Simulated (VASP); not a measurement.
# MnO (Manganosite) (R-3m) in VASP: single point with PBEsol+D3(BJ)

Aim: the single point of MnO (Manganosite) with PBEsol+D3(BJ).

Everything below comes from runs of VASP 6.6.1. Logs are shortened: lines on timing, memory, paths and dates and some standing lists are left out, and cuts for length are marked.

### 1 The structure

Symmetry: R-3m, No. 166, trigonal system. Conventional cell: a = 3.190 Å, b = 3.190 Å, c = 7.516 Å, α = 90.00°, β = 90.00°, γ = 120.00°. Mn (site symmetry -3m) has 6 O at 2.23 Å as nearest neighbours. Around O (site symmetry -3m) lie 6 Mn at 2.23 Å.

### 2 Single point, PBEsol+D3(BJ), collinear spin, typed start

Input file INCAR:

```
SYSTEM = MnO
  PREC = Accurate
  ENCUT = 520
  EDIFF = 1E-7
  ISMEAR = 0
  SIGMA = 0.02
  LREAL = .FALSE.
  LASPH = .TRUE.
  NELM = 150
  ALGO = Normal
  ISIF = 2
  LWAVE = .FALSE.
  LCHARG = .FALSE.
  ISPIN = 2
  MAGMOM = 4 -4 0 0
  LORBIT = 11
  LMAXMIX = 4
  GGA = PS
  IVDW = 12
  NBANDS = 31
```

Input file KPOINTS:

```
regular mesh
0
G
  9 9 9
  0 0 0
```

Input file POSCAR:

```
MnO
1.0
    2.1412138344      4.3966783436      2.1412138344
    4.3966783436      2.1412138344      2.1412138344
    4.3966783436      4.3966783436     -0.1142506748
Mn O
2 2
Direct
    0.0000000000      0.0000000000      0.0000000000
    0.0000000000      0.0000000000      0.5000000000
    0.5000000000      0.5000000000      0.7500000000
    0.5000000000      0.5000000000      0.2500000000
```

Potentials or basis: VASP PAW PBE potentials, release 64 (Mn_pv, O).

Launch:

```sh
cat potpaw_PBE.64/Mn_pv/POTCAR potpaw_PBE.64/O/POTCAR > POTCAR
mpirun -np 1 vasp_std > vasp.out
```

OUTCAR:

```text
SYSTEM = MnO
   PREC = Accurate
   ENCUT = 520
   EDIFF = 1E-7
   ISMEAR = 0
   LREAL = .FALSE.
   LASPH = .TRUE.
   NELM = 150
   ISIF = 2
   ISPIN = 2
   LORBIT = 11
   GGA = PS
   IVDW = 12
 IVDW          = 12

 ion  position               nearest neighbor table
   1  0.000  0.000  0.000-   4 2.23   3 2.23   4 2.23   3 2.23   4 2.23   3 2.23   2 3.11   2 3.11
                             2 3.11   2 3.11   2 3.11   2 3.11
   2  0.000  0.000  0.500-   3 2.23   4 2.23   4 2.23   3 2.23   4 2.23   3 2.23   1 3.11   1 3.11
                             1 3.11   1 3.11   1 3.11   1 3.11
   3  0.500  0.500  0.750-   1 2.23   2 2.23   2 2.23   1 2.23   2 2.23   1 2.23
   4  0.500  0.500  0.250-   2 2.23   1 2.23   2 2.23   1 2.23   2 2.23   1 2.23

  LATTYP: Found a trigonal (rhomboedric) cell.
 ALAT       =     5.3385741379
 COS(alpha) =     0.8215068973

  Lattice vectors:

 A1 = (   2.1412138344,   2.1412138344,   4.3966783436)
 A2 = (   4.3966783436,   2.1412138344,   2.1412138344)
 A3 = (   2.1412138344,   4.3966783436,   2.1412138344)

Analysis of symmetry for initial positions (statically):
=====================================================================
 Subroutine PRICEL returns following result:

  LATTYP: Found a trigonal (rhomboedric) cell.
 ALAT       =     3.1094458562
 COS(alpha) =     0.4738543340

  Lattice vectors:

 A1 = (  -0.0571253374,   2.1983391718,   2.1983391718)
 A2 = (   2.1983391718,  -0.0571253374,   2.1983391718)
 A3 = (   2.1983391718,   2.1983391718,  -0.0571253374)

   2 primitive cells build up your supercell.

 Routine SETGRP: Setting up the symmetry group for a
 trigonal (rhombohedral) supercell.

 Subroutine GETGRP returns: Found 12 space group operations
 (whereof 12 operations were pure point group operations)
 out of a pool of 12 trial point group operations.

The static configuration has the point symmetry D_3d.

Analysis of symmetry for dynamics (positions and initial velocities):
=====================================================================
 Subroutine PRICEL returns following result:

  LATTYP: Found a trigonal (rhomboedric) cell.
 ALAT       =     3.1094458562
 COS(alpha) =     0.4738543340

  Lattice vectors:

 A1 = (  -0.0571253374,   2.1983391718,   2.1983391718)
 A2 = (   2.1983391718,  -0.0571253374,   2.1983391718)
 A3 = (   2.1983391718,   2.1983391718,  -0.0571253374)

   2 primitive cells build up your supercell.

 Routine SETGRP: Setting up the symmetry group for a
 trigonal (rhombohedral) supercell.

 Subroutine GETGRP returns: Found 12 space group operations
 (whereof 12 operations were pure point group operations)
 out of a pool of 12 trial point group operations.

The dynamic configuration has the point symmetry D_3d.

Analysis of structural, dynamic, and magnetic symmetry:
=====================================================================
 Subroutine PRICEL returns following result:

  LATTYP: Found a trigonal (rhomboedric) cell.
 ALAT       =     3.1094458562
 COS(alpha) =     0.4738543340

  Lattice vectors:

 A1 = (  -0.0571253374,   2.1983391718,   2.1983391718)
 A2 = (   2.1983391718,  -0.0571253374,   2.1983391718)
 A3 = (   2.1983391718,   2.1983391718,  -0.0571253374)

   2 primitive cells build up your supercell.

 Routine SETGRP: Setting up the symmetry group for a
 trigonal (rhombohedral) supercell.

 Subroutine GETGRP returns: Found 12 space group operations
 (whereof 12 operations were pure point group operations)
 out of a pool of 12 trial point group operations.

The overall configuration has the point symmetry D_3d.

 Subroutine INISYM returns: Found 12 space group operations
 (whereof 12 operations are pure point group operations),
 and found     2 'primitive' translations

----------------------------------------------------------------------------------------

                                     Primitive cell

  volume of cell :      22.0758

  direct lattice vectors                    reciprocal lattice vectors
    -0.057125337  2.198339172  2.198339172    -0.218765607  0.224602044  0.224602044
     2.198339172 -0.057125337  2.198339172     0.224602044 -0.218765607  0.224602044
     2.198339172  2.198339172 -0.057125337     0.224602044  0.224602044 -0.218765607

  length of vectors
     3.109445856  3.109445856  3.109445856     0.385681924  0.385681924  0.385681924

  position of ions in fractional coordinates (direct lattice)
     0.000000000  0.000000000  0.000000000
     0.500000000  0.500000000  0.500000000

  ion indices of the primitive-cell ions
   primitive index   ion index
                 1           1
                 2           3

----------------------------------------------------------------------------------------

 KPOINTS: regular mesh

Automatic generation of k-mesh.
 Grid dimensions read from file:
 generate k-points for:    9    9    9

 Generating k-lattice:

  Cartesian coordinates                     Fractional coordinates (reciprocal lattice)
    -0.024307290  0.024955783  0.024955783     0.111111111 -0.000000000 -0.000000000
     0.024955783 -0.024307290  0.024955783    -0.000000000  0.111111111 -0.000000000
     0.012153645  0.012153645 -0.037109427     0.000000000  0.000000000  0.111111111

  Length of vectors
     0.042853547  0.042853547  0.040896599

  Shift w.r.t. Gamma in fractional coordinates (k-lattice)
     0.000000000  0.000000000  0.000000000

 Subroutine IBZKPT returns following result:
 ===========================================

 Found     85 irreducible k-points:

 Following reciprocal coordinates:
            Coordinates               Weight
  0.000000  0.000000  0.000000      1.000000
  0.111111 -0.000000 -0.000000      6.000000
  0.222222 -0.000000 -0.000000      6.000000
  0.333333 -0.000000 -0.000000      6.000000
  0.444444 -0.000000 -0.000000      6.000000
  0.111111  0.111111 -0.000000      6.000000
[... 16 lines left out ...]
 -0.333333  0.333333  0.000000      6.000000
  0.444444  0.444444 -0.000000      6.000000
 [... further k-points ...]
   k-points           NKPTS =     85   k-points in BZ     NKDIM =     85   number of bands    NBANDS=     31
   number of dos      NEDOS =    301   number of ions     NIONS =      4
   total plane-waves  NPLWV =  76800
   dimension x,y,z NGX =    40 NGY =   40 NGZ =   48
   dimension x,y,z NGXF=    80 NGYF=   80 NGZF=   96
   ions per type =               2   2
   NGX,Y,Z   is equivalent  to a cutoff of  12.46, 12.46, 12.83 a.u.
   NGXF,Y,Z  is equivalent  to a cutoff of  24.91, 24.91, 25.66 a.u.
 SYSTEM =  MnO
   PREC   = accura    normal or accurate (medium, high low for compatibility)
   ISTART =      0    job   : 0-new  1-cont  2-samecut
   ICHARG =      2    charge: 1-file 2-atom 10-const
   ISPIN  =      2    spin polarized calculation?
   LNONCOLLINEAR =      F non collinear calculations
   LSORBIT =      F    spin-orbit coupling
   LASPH  =      T    aspherical Exc in radial PAW
   ENCUT  =  520.0 eV  38.22 Ry    6.18 a.u.   9.93  9.93 11.56*2*pi/ulx,y,z
   NELM   =    150;   NELMIN=  2; NELMDL= -5     # of ELM steps
   EDIFF  = 0.1E-06   stopping-criterion for ELM
   LREAL  =      F    real-space projection
   EDIFFG = 0.1E-05   stopping-criterion for IOM
   NSW    =      0    number of steps for IOM
   IBRION =     -1    ionic relax: 0-MD 1-quasi-New 2-CG
   NFREE  =      0    steps in history (QN), initial steepest desc. (CG)
   ISIF   =      2    stress and relaxation
   ISYM   =      2    0-nonsym 1-usesym 2-fastsym
   POTIM  = 0.5000    time-step for ionic-motion
   TEBEG  =    0.0;   TEEND  =   0.0 temperature during run
   PSTRESS=    0.0 pullay stress
   NELECT =      38.0000    total number of electrons
   NUPDOWN=      -1.0000    fix difference up-down
   EMIN   =  10.00;   EMAX   =-10.00  energy-range for DOS
   EFERMI =   0.00;   METHOD = LEGACY
   ISMEAR =     0;   SIGMA  =   0.02  broadening in eV -4-tet -1-fermi 0-gaus
   EFERMI_NEDOS =   21; number of points for ismear=-14 and -15
   IALGO  =     38    algorithm
   IMIX   =      4    mixing-type and parameters
     AMIX     =   0.40;   BMIX     =  1.00
     AMIX_MAG =   1.60;   BMIX_MAG =  1.00
  volume/ion in A,a.u.               =      11.04        74.49
  Fermi-wavevector in a.u.,A,eV,Ry     =   1.557233  2.942744 32.993798  2.424976
  Thomas-Fermi vector in A             =   2.660913
   LORBIT       =     11    0 simple, 1 ext, 2 COOP (PROOUT), +10 PAW based schemes
   GGA     = PS    functional components
   LHFCALC =     F    Hartree Fock is set to
   AEXX    =    0.0000 exact exchange contribution
   IVDW    =    12    specifies the selected vdW correction
   LEPSILON=     F    determine dielectric tensor
   LRPA    =     F    only Hartree local field effects (RPA)
 spin polarized calculation
 Gauss-broadening in eV      SIGMA  =   0.02
  energy-cutoff  :      520.00
  volume of cell :       44.15
 maximum number of plane-waves:      1203
   NGX = 19   NGY = 19   NGZ = 23

 number of electron      38.0000013 magnetization       0.0000000

 number of electron      38.0000013 magnetization      -0.0000000

 Free energy of the ion-electron system (eV)
  ---------------------------------------------------
  ext. energy  EPLUGINS =         0.00000000
  ---------------------------------------------------
  free energy    TOTEN  =       -34.71948068 eV

  energy without entropy =      -34.71948068  energy(sigma->0) =      -34.71948068

 E-fermi :   6.7104     XC(G=0): -12.0710

 val. band max:        6.5986965596   @ k =   0.4444   0.4444   0.4444
 cond. band min:       7.3503958026   @ k =   0.0000   0.0000   0.0000
 fundamental gap:      0.7516992430
 Fermi energy:         6.7104281977

 spin component 1

 k-point     1 :       0.0000    0.0000    0.0000
  band No.  band energies     occupation
      1     -42.9217      1.00000
      2     -42.8637      1.00000
      3     -42.8637      1.00000
      4     -38.2953      1.00000
      5     -38.2496      1.00000
      6     -38.2496      1.00000
[... 23 lines left out ...]
     30      21.4251      0.00000
     31      23.8854      0.00000

 k-point     2 :       0.1111   -0.0000   -0.0000
  band No.  band energies     occupation
      1     -42.9209      1.00000
      2     -42.8685      1.00000
      3     -42.8649      1.00000
      4     -38.2943      1.00000
      5     -38.2559      1.00000
      6     -38.2511      1.00000
[... 740 lines left out ...]
 k-point    24 :       0.4444    0.4444   -0.0000
  band No.  band energies     occupation
      1     -42.9155      1.00000
      2     -42.9035      1.00000
      3     -42.8735      1.00000
      4     -38.3011      1.00000
      5     -38.2868      1.00000
      6     -38.2619      1.00000
[... 23 lines left out ...]
     30      19.5797      0.00000
     31      19.9066      0.00000

 [... further k-points ...]

 spin component 2

 k-point     1 :       0.0000    0.0000    0.0000
  band No.  band energies     occupation
      1     -42.9217      1.00000
      2     -42.8637      1.00000
      3     -42.8637      1.00000
      4     -38.2953      1.00000
      5     -38.2496      1.00000
      6     -38.2496      1.00000
[... 23 lines left out ...]
     30      21.4251      0.00000
     31      23.8854      0.00000

 k-point     2 :       0.1111   -0.0000   -0.0000
  band No.  band energies     occupation
      1     -42.9209      1.00000
      2     -42.8685      1.00000
      3     -42.8649      1.00000
      4     -38.2943      1.00000
      5     -38.2559      1.00000
      6     -38.2511      1.00000
[... 740 lines left out ...]
 k-point    24 :       0.4444    0.4444   -0.0000
  band No.  band energies     occupation
      1     -42.9155      1.00000
      2     -42.9035      1.00000
      3     -42.8735      1.00000
      4     -38.3011      1.00000
      5     -38.2868      1.00000
      6     -38.2619      1.00000
[... 23 lines left out ...]
     30      19.5797      0.00000
     31      19.9066      0.00000

 [... further k-points ...]

------------------------ aborting loop because EDIFF is reached ----------------------------------------

 Edisp (eV)   -1.07673

 E8    (eV) :    -0.6850

  FORCE on cell =-STRESS in cart. coord.  units (eV):
  Direction    XX          YY          ZZ          XY          YZ          ZX
  --------------------------------------------------------------------------------------
  -------------------------------------------------------------------------------------
  Total       0.07063     0.07063     0.07063     0.00842     0.00842     0.00842
  in kB       2.56308     2.56308     2.56308     0.30552     0.30552     0.30552
  external pressure =        2.56 kB  Pullay stress =        0.00 kB

 VOLUME and BASIS-vectors are now :
 -----------------------------------------------------------------------------
  energy-cutoff  :      520.00
  volume of cell :       44.15
      direct lattice vectors                 reciprocal lattice vectors
     2.141213834  4.396678344  2.141213834    -0.218765607  0.224602044  0.224602044
     4.396678344  2.141213834  2.141213834     0.224602044 -0.218765607  0.224602044
     4.396678344  4.396678344 -0.114250675     0.109382803  0.109382803 -0.333984847

 POSITION                                       TOTAL-FORCE (eV/Angst)
 -----------------------------------------------------------------------------------
      0.00000      0.00000      0.00000         0.000000     -0.000000      0.000000
      2.19834      2.19834     -0.05713        -0.000000     -0.000000     -0.000000
      6.56645      6.56645      2.05553        -0.000000      0.000000      0.000000
      4.36812      4.36812      2.11265        -0.000000     -0.000000     -0.000000
 -----------------------------------------------------------------------------------
    total drift:                                0.000000      0.000000     -0.000000

  FREE ENERGIE OF THE ION-ELECTRON SYSTEM (eV)
  ---------------------------------------------------
  free  energy   TOTEN  =       -35.7962101590 eV

  energy  without entropy=      -35.7962101590  energy(sigma->0) =      -35.79621016

 total charge

# of ion       s       p       d       tot
------------------------------------------
    1        0.203   6.177   4.973  11.352
    2        0.203   6.177   4.973  11.352
    3        1.557   3.391   0.000   4.947
    4        1.557   3.391   0.000   4.947
--------------------------------------------------
tot          3.519  19.135   9.945  32.599

 magnetization (x)

# of ion       s       p       d       tot
------------------------------------------
    1        0.016   0.017   4.282   4.315
    2       -0.016  -0.017  -4.282  -4.315
    3        0.000   0.000   0.000   0.000
    4        0.000   0.000   0.000   0.000
--------------------------------------------------
tot          0.000   0.000   0.000   0.000
```

Run time: 3.5 min. Hardware: 1 thread of Intel Xeon 6975P-C (Granite Rapids), shared host; peak memory 0.42 GiB.

Results:

```yaml
Free_energy: -35.7962 eV
Pressure: 0.3 GPa
Band_gap_on_the_k_mesh: 0.75 eV
Net_moment: 0.00 μB per cell
Site_moments: Mn +4.32, -4.32; O +0.00 μB
Valence_electrons_inside_the_program's_atomic_spheres: Mn 11.35; O 4.95
Dispersion_energy_per_atom: -0.269 eV
```

Levels at points of the mesh, in eV from the valence-band top:
Spin up:
```tsv
k point	band 17	band 18	band 19	band 20	band 21	band 22
(0.00, 0.00, 0.00)	-1.79	-0.67	-0.67	0.75	2.14	2.14
```
Spin down:
| k point | band 16 | band 17 | band 18 | band 19 | band 20 | band 21 | band 22 | band 23 |
| --- | --- | --- | --- | --- | --- | --- | --- | --- |
| (0.00, 0.00, 0.00) | -2.10 | -1.79 | -0.67 | -0.67 | 0.75 | 2.14 | 2.14 | 2.23 |

Caveat: the PAW data sets were made with another functional, which shifts forces and pressure a little; an odd mesh through Γ misses points on the zone boundary, where band edges often lie.
